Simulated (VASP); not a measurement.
# HgTe (Coloradoite): energy above the fitted minimum against volume, fitted and tested on a withheld row

The database entry behind the starting cell differs from later determinations by our own check (about 0.5 % short), so it need not match the best structure at ambient conditions.

System: HgTe (Coloradoite), 1 Hg and 1 Te in the cell, space group F-43m. From the study “HgTe (Coloradoite) with PBEsol: from relaxation to properties”.

Method: Birch-Murnaghan fit, PBEsol; plane waves and PAW (VASP 6.6.1). Spin-orbit coupling is left out, and with elements this heavy it would split and shift bands near the Fermi level. No search among competing phases was made, and a listed structure need not be the one stable at ambient conditions. All values are for a static lattice at zero temperature.

The table, with one value held back:

```
volume (Å³/atom)  energy above the fitted minimum (eV/atom)
          32.522                                          ?
          33.214                                    0.00857
          33.906                                    0.00222
          34.598                                    0.00003
           35.29                                    0.00144
          35.982                                    0.00611
          36.674                                    0.01362
```

Choose a law, fit it, and give the withheld energy above the fitted minimum (volume = 32.522 Å³/atom).

**Law.** Energy against volume follows the Birch–Murnaghan form, which is a polynomial in the Eulerian strain: third order, a cubic in t = (V/34.598)^(−2/3) − 1. In symbols, E = c0 + c1 t + c2 t² + c3 t³, with energy above the fitted minimum in eV/atom.

**Fit.** Least squares on 6 rows gives c0 = 1.5593e-5, c1 = 0.0236703, c2 = 10.215 and c3 = 5.86918.

```
volume (Å³/atom)          t  computed       fit  computed − fit
          33.214    0.02759   0.00857  0.008568        0.000002
          33.906    0.01356   0.00222  0.002230       -0.000010
          34.598          0   0.00003  0.000016        0.000014
           35.29  -0.013116   0.00144  0.001449       -0.000009
          35.982   -0.02581   0.00611  0.006108        0.000002
          36.674  -0.038103   0.01362  0.013620        0.000000
```

The slope vanishes at t = -0.00116, so the minimum lies at V = 34.598 × (1 + t)^(−3/2) = 34.66 Å³/atom. There B = V d²E/dV² = (4/9)(1 + t)² (d²E/dt²) / V = 41.8 GPa.

**Prediction.** At volume = 32.522 Å³/atom, t = 0.042115, so the law predicts 0.019569 eV/atom. The computed value is 0.01958 eV/atom, 0.000011 above the prediction. The row lies beyond the fitted rows, so this is an extrapolation. The miss is 1.3 times the rms residual of the fit, 0.000008.

Measured cost of this study's runs, whether or not they are used above (VASP, PBEsol, HgTe, 2 atoms, cutoff 400 eV), all on 2 MPI ranks of Intel Xeon Platinum 8488C (Sapphire Rapids), shared host:

| run | k-mesh | runs | wall time |
| --- | --- | --- | --- |
| cell relaxation | 6×6×6 | 2 | 5.4 to 12 s each |
| SCF | 6×6×6 | 8 | 3.8 to 5.2 s each |
| SCF and bands | 6×6×6 | 1 | 31 s |
| SCF and DOS | 9×9×9 | 1 | 11 s |
| SCF and field gradients | 6×6×6 | 1 | 5.8 s |

[Lines on the potential files, build, host, timing and source positions are cut from VASP's logs without a mark.]

[Logs are printed without paths, hosts, clocks, repeated set-up lines and the standing remarks that a program may print on its own settings, such as how far it seeks lower states.]

[Hosts, paths, dates, database ids (printed as entryN), source tags and the programs' standing remarks are cut or masked in the printed files.]

[A measured line is paired with the nearest computed mode of its activity, which favours agreement.]

[In band tables of VASP the shares of atoms and orbitals are scaled to a sum of 1 inside the atoms' spheres.]
